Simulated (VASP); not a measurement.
# NbRu (Pm-3m) in VASP: further runs

Runs on NbRu. Level: r2SCAN. Tasks: single point.

Everything below comes from runs of VASP 6.6.1. Logs are shortened: lines on timing, memory, paths and dates and some standing lists are left out, and cuts for length are marked.

## Step 1: The cell of the first run

Symmetry: Pm-3m, No. 221, cubic system. Conventional cell: a = 3.094 Å, b = 3.094 Å, c = 3.094 Å, α = 90.00°, β = 90.00°, γ = 90.00°. Within 3.5 Å of Nb (site symmetry m-3m) lie 8 Ru at 2.68 Å and 6 Nb at 3.09 Å. Ru (site symmetry m-3m) has 8 Nb at 2.68 Å and 6 Ru at 3.09 Å within 3.5 Å.

## Step 2: Single point, r2SCAN (14.81 Å³/atom)

Input file POSCAR:

```
NbRu
1.0
    3.0942020937      0.0000000000      0.0000000000
    0.0000000000      3.0942020937      0.0000000000
    0.0000000000      0.0000000000      3.0942020937
Nb Ru
1 1
Direct
    0.0000000000      0.0000000000      0.0000000000
    0.5000000000      0.5000000000      0.5000000000
```

Input file INCAR.step1:

```
  ALGO = Normal
  EDIFF = 1E-4
  ENCUT = 520
  GGA = PE
  ISMEAR = 0
  LASPH = T
  LCHARG = F
  LREAL = F
  LWAVE = T
  NBANDS = 20
  NELM = 80
  PREC = Accurate
  SIGMA = 0.1
```

Input file INCAR.step2:

```
  ALGO = Normal
  EDIFF = 1E-7
  ENCUT = 520
  ISIF = 2
  ISMEAR = 0
  ISTART = 1
  LASPH = T
  LCHARG = F
  LMIXTAU = T
  LREAL = F
  LWAVE = F
  METAGGA = R2SCAN
  NBANDS = 20
  NELM = 80
  PREC = Accurate
  SIGMA = 0.1
```

Input file KPOINTS:

```
k-points
0
Gamma
  14 14 14
```

Potentials or basis: VASP PAW PBE potentials, release 64 (Nb_sv, Ru_pv).

Started as:

```console
$ cat potpaw_PBE.64/Nb_sv/POTCAR potpaw_PBE.64/Ru_pv/POTCAR > POTCAR
$ cp INCAR.step1 INCAR
$ mpirun -np 1 vasp_std > vasp.out
$ cp INCAR.step2 INCAR
$ mpirun -np 1 vasp_std > vasp.out
```

OUTCAR:

```text
EDIFF = 1E-7
   ENCUT = 520
   ISIF = 2
   ISMEAR = 0
   ISTART = 1
   LASPH = T
   LREAL = F
   METAGGA = R2SCAN
   NELM = 80
   PREC = Accurate

 ion  position               nearest neighbor table
   1  0.000  0.000  0.000-   2 2.68   2 2.68   2 2.68   2 2.68   2 2.68   2 2.68   2 2.68   2 2.68

   2  0.500  0.500  0.500-   1 2.68   1 2.68   1 2.68   1 2.68   1 2.68   1 2.68   1 2.68   1 2.68

  LATTYP: Found a simple cubic cell.
 ALAT       =     3.0942020937

  Lattice vectors:

 A1 = (   3.0942020937,   0.0000000000,   0.0000000000)
 A2 = (   0.0000000000,   3.0942020937,   0.0000000000)
 A3 = (   0.0000000000,   0.0000000000,   3.0942020937)

Analysis of symmetry for initial positions (statically):
=====================================================================
 Subroutine PRICEL returns:
 Original cell was already a primitive cell.

 Routine SETGRP: Setting up the symmetry group for a
 simple cubic supercell.

 Subroutine GETGRP returns: Found 48 space group operations
 (whereof 48 operations were pure point group operations)
 out of a pool of 48 trial point group operations.

The static configuration has the point symmetry O_h .

Analysis of symmetry for dynamics (positions and initial velocities):
=====================================================================
 Subroutine PRICEL returns:
 Original cell was already a primitive cell.

 Routine SETGRP: Setting up the symmetry group for a
 simple cubic supercell.

 Subroutine GETGRP returns: Found 48 space group operations
 (whereof 48 operations were pure point group operations)
 out of a pool of 48 trial point group operations.

The dynamic configuration has the point symmetry O_h .

 Subroutine INISYM returns: Found 48 space group operations
 (whereof 48 operations are pure point group operations),
 and found     1 'primitive' translations

----------------------------------------------------------------------------------------

                                     Primitive cell

  volume of cell :      29.6242

  direct lattice vectors                    reciprocal lattice vectors
     3.094202094  0.000000000  0.000000000     0.323185096  0.000000000  0.000000000
     0.000000000  3.094202094  0.000000000     0.000000000  0.323185096  0.000000000
     0.000000000  0.000000000  3.094202094     0.000000000  0.000000000  0.323185096

  length of vectors
     3.094202094  3.094202094  3.094202094     0.323185096  0.323185096  0.323185096

  position of ions in fractional coordinates (direct lattice)
     0.000000000  0.000000000  0.000000000
     0.500000000  0.500000000  0.500000000

  ion indices of the primitive-cell ions
   primitive index   ion index
                 1           1
                 2           2

----------------------------------------------------------------------------------------

 KPOINTS: k-points

Automatic generation of k-mesh.
 Grid dimensions read from file:
 generate k-points for:   14   14   14

 Generating k-lattice:

  Cartesian coordinates                     Fractional coordinates (reciprocal lattice)
     0.023084650  0.000000000  0.000000000     0.071428571  0.000000000  0.000000000
     0.000000000  0.023084650  0.000000000     0.000000000  0.071428571  0.000000000
     0.000000000  0.000000000  0.023084650     0.000000000  0.000000000  0.071428571

  Length of vectors
     0.023084650  0.023084650  0.023084650

  Shift w.r.t. Gamma in fractional coordinates (k-lattice)
     0.000000000  0.000000000  0.000000000

 Subroutine IBZKPT returns following result:
 ===========================================

 Found    120 irreducible k-points:

 Following reciprocal coordinates:
            Coordinates               Weight
  0.000000  0.000000  0.000000      1.000000
  0.071429  0.000000  0.000000      6.000000
  0.142857  0.000000  0.000000      6.000000
  0.214286  0.000000  0.000000      6.000000
  0.285714  0.000000  0.000000      6.000000
  0.357143  0.000000  0.000000      6.000000
[... 16 lines left out ...]
  0.285714  0.214286  0.000000     24.000000
  0.357143  0.214286  0.000000     24.000000
 [... further k-points ...]
   k-points           NKPTS =    120   k-points in BZ     NKDIM =    120   number of bands    NBANDS=     20
   number of dos      NEDOS =    301   number of ions     NIONS =      2
   total plane-waves  NPLWV =  13824
   dimension x,y,z NGX =    24 NGY =   24 NGZ =   24
   dimension x,y,z NGXF=    48 NGYF=   48 NGZF=   48
   ions per type =               1   1
   NGX,Y,Z   is equivalent  to a cutoff of  12.89, 12.89, 12.89 a.u.
   NGXF,Y,Z  is equivalent  to a cutoff of  25.79, 25.79, 25.79 a.u.
 SYSTEM =  unknown system
   PREC   = accura    normal or accurate (medium, high low for compatibility)
   ISTART =      1    job   : 0-new  1-cont  2-samecut
   ICHARG =      0    charge: 1-file 2-atom 10-const
   ISPIN  =      1    spin polarized calculation?
   LNONCOLLINEAR =      F non collinear calculations
   LSORBIT =      F    spin-orbit coupling
   LASPH  =      T    aspherical Exc in radial PAW
   ENCUT  =  520.0 eV  38.22 Ry    6.18 a.u.   5.75  5.75  5.75*2*pi/ulx,y,z
   NELM   =     80;   NELMIN=  2; NELMDL=  0     # of ELM steps
   EDIFF  = 0.1E-06   stopping-criterion for ELM
   LREAL  =      F    real-space projection
   EDIFFG = 0.1E-05   stopping-criterion for IOM
   NSW    =      0    number of steps for IOM
   IBRION =     -1    ionic relax: 0-MD 1-quasi-New 2-CG
   NFREE  =      0    steps in history (QN), initial steepest desc. (CG)
   ISIF   =      2    stress and relaxation
   ISYM   =      2    0-nonsym 1-usesym 2-fastsym
   POTIM  = 0.5000    time-step for ionic-motion
   TEBEG  =    0.0;   TEEND  =   0.0 temperature during run
   PSTRESS=    0.0 pullay stress
   NELECT =      27.0000    total number of electrons
   NUPDOWN=      -1.0000    fix difference up-down
   EMIN   =  10.00;   EMAX   =-10.00  energy-range for DOS
   EFERMI =   0.00;   METHOD = LEGACY
   ISMEAR =     0;   SIGMA  =   0.10  broadening in eV -4-tet -1-fermi 0-gaus
   EFERMI_NEDOS =   21; number of points for ismear=-14 and -15
   IALGO  =     38    algorithm
   IMIX   =      4    mixing-type and parameters
     AMIX     =   0.40;   BMIX     =  1.00
     AMIX_MAG =   1.60;   BMIX_MAG =  1.00
  volume/ion in A,a.u.               =      14.81        99.96
  Fermi-wavevector in a.u.,A,eV,Ry     =   1.587258  2.999482 34.278336  2.519387
  Thomas-Fermi vector in A             =   2.686443
   LORBIT       =      0    0 simple, 1 ext, 2 COOP (PROOUT), +10 PAW based schemes
   METAGGA = R2SCAN    functional components
   LHFCALC =     F    Hartree Fock is set to
   AEXX    =    0.0000 exact exchange contribution
   IVDW    =     0    specifies the selected vdW correction
   LEPSILON=     F    determine dielectric tensor
   LRPA    =     F    only Hartree local field effects (RPA)
 non-spin polarized calculation
 Gauss-broadening in eV      SIGMA  =   0.10
  energy-cutoff  :      520.00
  volume of cell :       29.62
 maximum number of plane-waves:       840
 NGX is ok and might be reduce to    24
   NGX = 11   NGY = 11   NGZ = 11

 number of electron      27.0000004 magnetization

 Free energy of the ion-electron system (eV)
  ---------------------------------------------------
  ext. energy  EPLUGINS =         0.00000000
  ---------------------------------------------------
  free energy    TOTEN  =       -50.59329194 eV

  energy without entropy =      -50.57924382  energy(sigma->0) =      -50.58626788

 E-fermi :  13.8130     XC(G=0): -14.8169

 val. band max:       13.8062318608   @ k =   0.4286   0.4286   0.4286
 cond. band min:      13.8130809804   @ k =   0.2857   0.1429   0.1429
 fundamental gap:      0.0068491196
 Fermi energy:        13.8130384261

 k-point     1 :       0.0000    0.0000    0.0000
  band No.  band energies     occupation
      1     -43.6296      2.00000
      2     -30.9182      2.00000
      3     -30.9182      2.00000
      4     -30.9182      2.00000
      5     -18.7405      2.00000
      6     -18.7405      2.00000
[... 12 lines left out ...]
     19      22.2193      0.00000
     20      23.0922      0.00000

 k-point     2 :       0.0714    0.0000    0.0000
  band No.  band energies     occupation
      1     -43.6277      2.00000
      2     -30.9244      2.00000
      3     -30.9169      2.00000
      4     -30.9169      2.00000
      5     -18.7697      2.00000
      6     -18.7404      2.00000
[... 12 lines left out ...]
     19      22.2192      0.00000
     20      22.7463      0.00000

 k-point     3 :       0.1429    0.0000    0.0000
  band No.  band energies     occupation
      1     -43.6224      2.00000
      2     -30.9420      2.00000
      3     -30.9135      2.00000
      4     -30.9135      2.00000
      5     -18.8510      2.00000
      6     -18.7402      2.00000
[... 12 lines left out ...]
     19      21.8648      0.00000
     20      22.2207      0.00000

 k-point     4 :       0.2143    0.0000    0.0000
  band No.  band energies     occupation
      1     -43.6148      2.00000
      2     -30.9673      2.00000
      3     -30.9086      2.00000
      4     -30.9086      2.00000
      5     -18.9668      2.00000
      6     -18.7400      2.00000
[... 12 lines left out ...]
     19      20.7591      0.00000
     20      22.2199      0.00000

 k-point     5 :       0.2857    0.0000    0.0000
  band No.  band energies     occupation
      1     -43.6063      2.00000
      2     -30.9951      2.00000
      3     -30.9032      2.00000
      4     -30.9032      2.00000
      5     -19.0932      2.00000
      6     -18.7397      2.00000
[... 12 lines left out ...]
     19      19.7143      0.00000
     20      22.2198      0.00000
[... 353 lines left out ...]
      6     -18.8205      2.00000
[... 12 lines left out ...]
     19      18.6822      0.00000
     20      22.2195      0.00000

 k-point    22 :       0.2143    0.2143    0.0000
  band No.  band energies     occupation
      1     -43.5975      2.00000
      2     -30.9788      2.00000
      3     -30.9534      2.00000
      4     -30.9004      2.00000
      5     -18.9765      2.00000
      6     -18.9092      2.00000
[... 12 lines left out ...]
     19      21.9218      0.00000
     20      22.2190      0.00000

 k-point    23 :       0.2857    0.2143    0.0000
  band No.  band energies     occupation
      1     -43.5875      2.00000
      2     -31.0030      2.00000
      3     -30.9612      2.00000
      4     -30.8957      2.00000
      5     -19.0645      2.00000
      6     -18.9210      2.00000
[... 12 lines left out ...]
     19      21.0194      0.00000
     20      22.2193      0.00000

 k-point    24 :       0.3571    0.2143    0.0000
  band No.  band energies     occupation
      1     -43.5786      2.00000
      2     -31.0295      2.00000
      3     -30.9634      2.00000
      4     -30.8915      2.00000
      5     -19.1597      2.00000
      6     -18.9142      2.00000
[... 12 lines left out ...]
     19      19.8839      0.00000
     20      22.2194      0.00000

 [... further k-points ...]
[... 5 lines left out ...]
  --------------------------------------------------------------------------------------
  -------------------------------------------------------------------------------------
  Total        3.3273575      3.3273575      3.3273575     -0.0000000     -0.0000000      0.0000000
  in kB      179.9550404    179.9550404    179.9550404     -0.0000000     -0.0000000      0.0000000
  external PRESSURE =     179.9550404 kB  Pullay stress =       0.0000000 kB

 VOLUME and BASIS-vectors are now :
 -----------------------------------------------------------------------------
  energy-cutoff  :      520.00
  volume of cell :       29.62
      direct lattice vectors                 reciprocal lattice vectors
     3.094202094  0.000000000  0.000000000     0.323185096  0.000000000  0.000000000
     0.000000000  3.094202094  0.000000000     0.000000000  0.323185096  0.000000000
     0.000000000  0.000000000  3.094202094     0.000000000  0.000000000  0.323185096

 POSITION                                       TOTAL-FORCE (eV/Angst)
 -----------------------------------------------------------------------------------
      0.00000      0.00000      0.00000         0.000000      0.000000      0.000000
      1.54710      1.54710      1.54710         0.000000      0.000000      0.000000
 -----------------------------------------------------------------------------------
    total drift:                                0.000000      0.000000     -0.000000

  FREE ENERGIE OF THE ION-ELECTRON SYSTEM (eV)
  ---------------------------------------------------
  free  energy   TOTEN  =       -50.5932919436 eV

  energy  without entropy=      -50.5792438248  energy(sigma->0) =      -50.58626788
```

Run time: 2.5 min. Hardware: 1 thread of Intel Xeon 8259CL, shared host; peak memory 0.2 GiB.

What came out:

```
Free energy            : -50.5933 eV
Pressure               : 18.0 GPa
Band gap on the k mesh : zero (an odd number of electrons rules out a gap without spin polarisation)
```

Caveat: the cell stands under pressure; the PAW data sets were made with another functional, which shifts forces and pressure a little.

## Step 3: Single point, r2SCAN (16.23 Å³/atom)

This run uses another cell than the first one, of 16.23 Å³/atom.

Input file POSCAR:

```
NbRu
1.0
    3.1899592315      0.0000000000      0.0000000000
    0.0000000000      3.1899592315      0.0000000000
    0.0000000000      0.0000000000      3.1899592315
Nb Ru
1 1
Direct
    0.0000000000      0.0000000000      0.0000000000
    0.5000000000      0.5000000000      0.5000000000
```

Input file INCAR.step1:

```
  PREC = Accurate
  ENCUT = 520
  ISMEAR = 0
  SIGMA = 0.1
  LREAL = F
  LASPH = T
  NELM = 100
  NBANDS = 20
  GGA = PE
  ALGO = Normal
  EDIFF = 1E-4
  LWAVE = T
  LCHARG = F
```

Input file INCAR.step2:

```
  PREC = Accurate
  ENCUT = 520
  EDIFF = 1E-6
  ISMEAR = 0
  SIGMA = 0.1
  LREAL = F
  LASPH = T
  NELM = 100
  ALGO = Normal
  ISIF = 2
  LWAVE = F
  LCHARG = F
  METAGGA = R2SCAN
  LMIXTAU = T
  NBANDS = 20
  ISTART = 1
```

Input file KPOINTS:

```
Automatic mesh
0
Gamma
  14 14 14
```

Potentials or basis: VASP PAW PBE potentials, release 64 (Nb_sv, Ru_pv).

Started as:

```console
$ cat potpaw_PBE.64/Nb_sv/POTCAR potpaw_PBE.64/Ru_pv/POTCAR > POTCAR
$ cp INCAR.step1 INCAR
$ mpirun -np 1 vasp_std > vasp.out
$ cp INCAR.step2 INCAR
$ mpirun -np 1 vasp_std > vasp.out
```

OUTCAR:

```text
PREC = Accurate
   ENCUT = 520
   EDIFF = 1E-6
   ISMEAR = 0
   LREAL = F
   LASPH = T
   NELM = 100
   ISIF = 2
   METAGGA = R2SCAN
   ISTART = 1

 ion  position               nearest neighbor table
   1  0.000  0.000  0.000-   2 2.76   2 2.76   2 2.76   2 2.76   2 2.76   2 2.76   2 2.76   2 2.76

   2  0.500  0.500  0.500-   1 2.76   1 2.76   1 2.76   1 2.76   1 2.76   1 2.76   1 2.76   1 2.76

  LATTYP: Found a simple cubic cell.
 ALAT       =     3.1899592315

  Lattice vectors:

 A1 = (   3.1899592315,   0.0000000000,   0.0000000000)
 A2 = (   0.0000000000,   3.1899592315,   0.0000000000)
 A3 = (   0.0000000000,   0.0000000000,   3.1899592315)

Analysis of symmetry for initial positions (statically):
=====================================================================
 Subroutine PRICEL returns:
 Original cell was already a primitive cell.

 Routine SETGRP: Setting up the symmetry group for a
 simple cubic supercell.

 Subroutine GETGRP returns: Found 48 space group operations
 (whereof 48 operations were pure point group operations)
[... 154 lines left out ...]

 number of electron      26.9999999 magnetization

 Free energy of the ion-electron system (eV)
  ---------------------------------------------------
  ext. energy  EPLUGINS =         0.00000000
  ---------------------------------------------------
  free energy    TOTEN  =       -50.67791294 eV

  energy without entropy =      -50.66096422  energy(sigma->0) =      -50.66943858

 E-fermi :  12.2832     XC(G=0): -14.2325

 val. band max:       12.2822571231   @ k =   0.3571   0.2857   0.0714
 cond. band min:      12.2843380105   @ k =   0.5000   0.3571   0.0714
 fundamental gap:      0.0020808874
 Fermi energy:        12.2832198220

 k-point     1 :       0.0000    0.0000    0.0000
  band No.  band energies     occupation
      1     -45.2849      2.00000
      2     -32.2608      2.00000
      3     -32.2608      2.00000
      4     -32.2608      2.00000
      5     -20.4173      2.00000
      6     -20.4173      2.00000
[... 541 lines left out ...]
     19      17.6762      0.00000
     20      20.7178      0.00000

 [... further k-points ...]
[... 5 lines left out ...]
  --------------------------------------------------------------------------------------
  -------------------------------------------------------------------------------------
  Total       -1.3377865     -1.3377865     -1.3377865     -0.0000000      0.0000000      0.0000000
  in kB      -66.0301079    -66.0301079    -66.0301079     -0.0000000      0.0000000      0.0000000
  external PRESSURE =     -66.0301079 kB  Pullay stress =       0.0000000 kB

 VOLUME and BASIS-vectors are now :
 -----------------------------------------------------------------------------
  energy-cutoff  :      520.00
  volume of cell :       32.46
      direct lattice vectors                 reciprocal lattice vectors
     3.189959232  0.000000000  0.000000000     0.313483630  0.000000000  0.000000000
     0.000000000  3.189959232  0.000000000     0.000000000  0.313483630  0.000000000
     0.000000000  0.000000000  3.189959232     0.000000000  0.000000000  0.313483630

 POSITION                                       TOTAL-FORCE (eV/Angst)
 -----------------------------------------------------------------------------------
      0.00000      0.00000      0.00000         0.000000      0.000000      0.000000
      1.59498      1.59498      1.59498         0.000000      0.000000      0.000000
 -----------------------------------------------------------------------------------
    total drift:                                0.000000      0.000000     -0.000000

  FREE ENERGIE OF THE ION-ELECTRON SYSTEM (eV)
  ---------------------------------------------------
  free  energy   TOTEN  =       -50.6779129444 eV

  energy  without entropy=      -50.6609642239  energy(sigma->0) =      -50.66943858
```

It took 2.1 min on 1 thread of Intel Xeon 8259CL, shared host; peak memory 0.21 GiB.

Results:

```yaml
Free_energy: -50.6779 eV
Pressure: -6.6 GPa
Band_gap_on_the_k_mesh: zero (an odd number of electrons rules out a gap without spin polarisation)
```

Caveat: the cell stands under tension; the PAW data sets were made with another functional, which shifts forces and pressure a little.
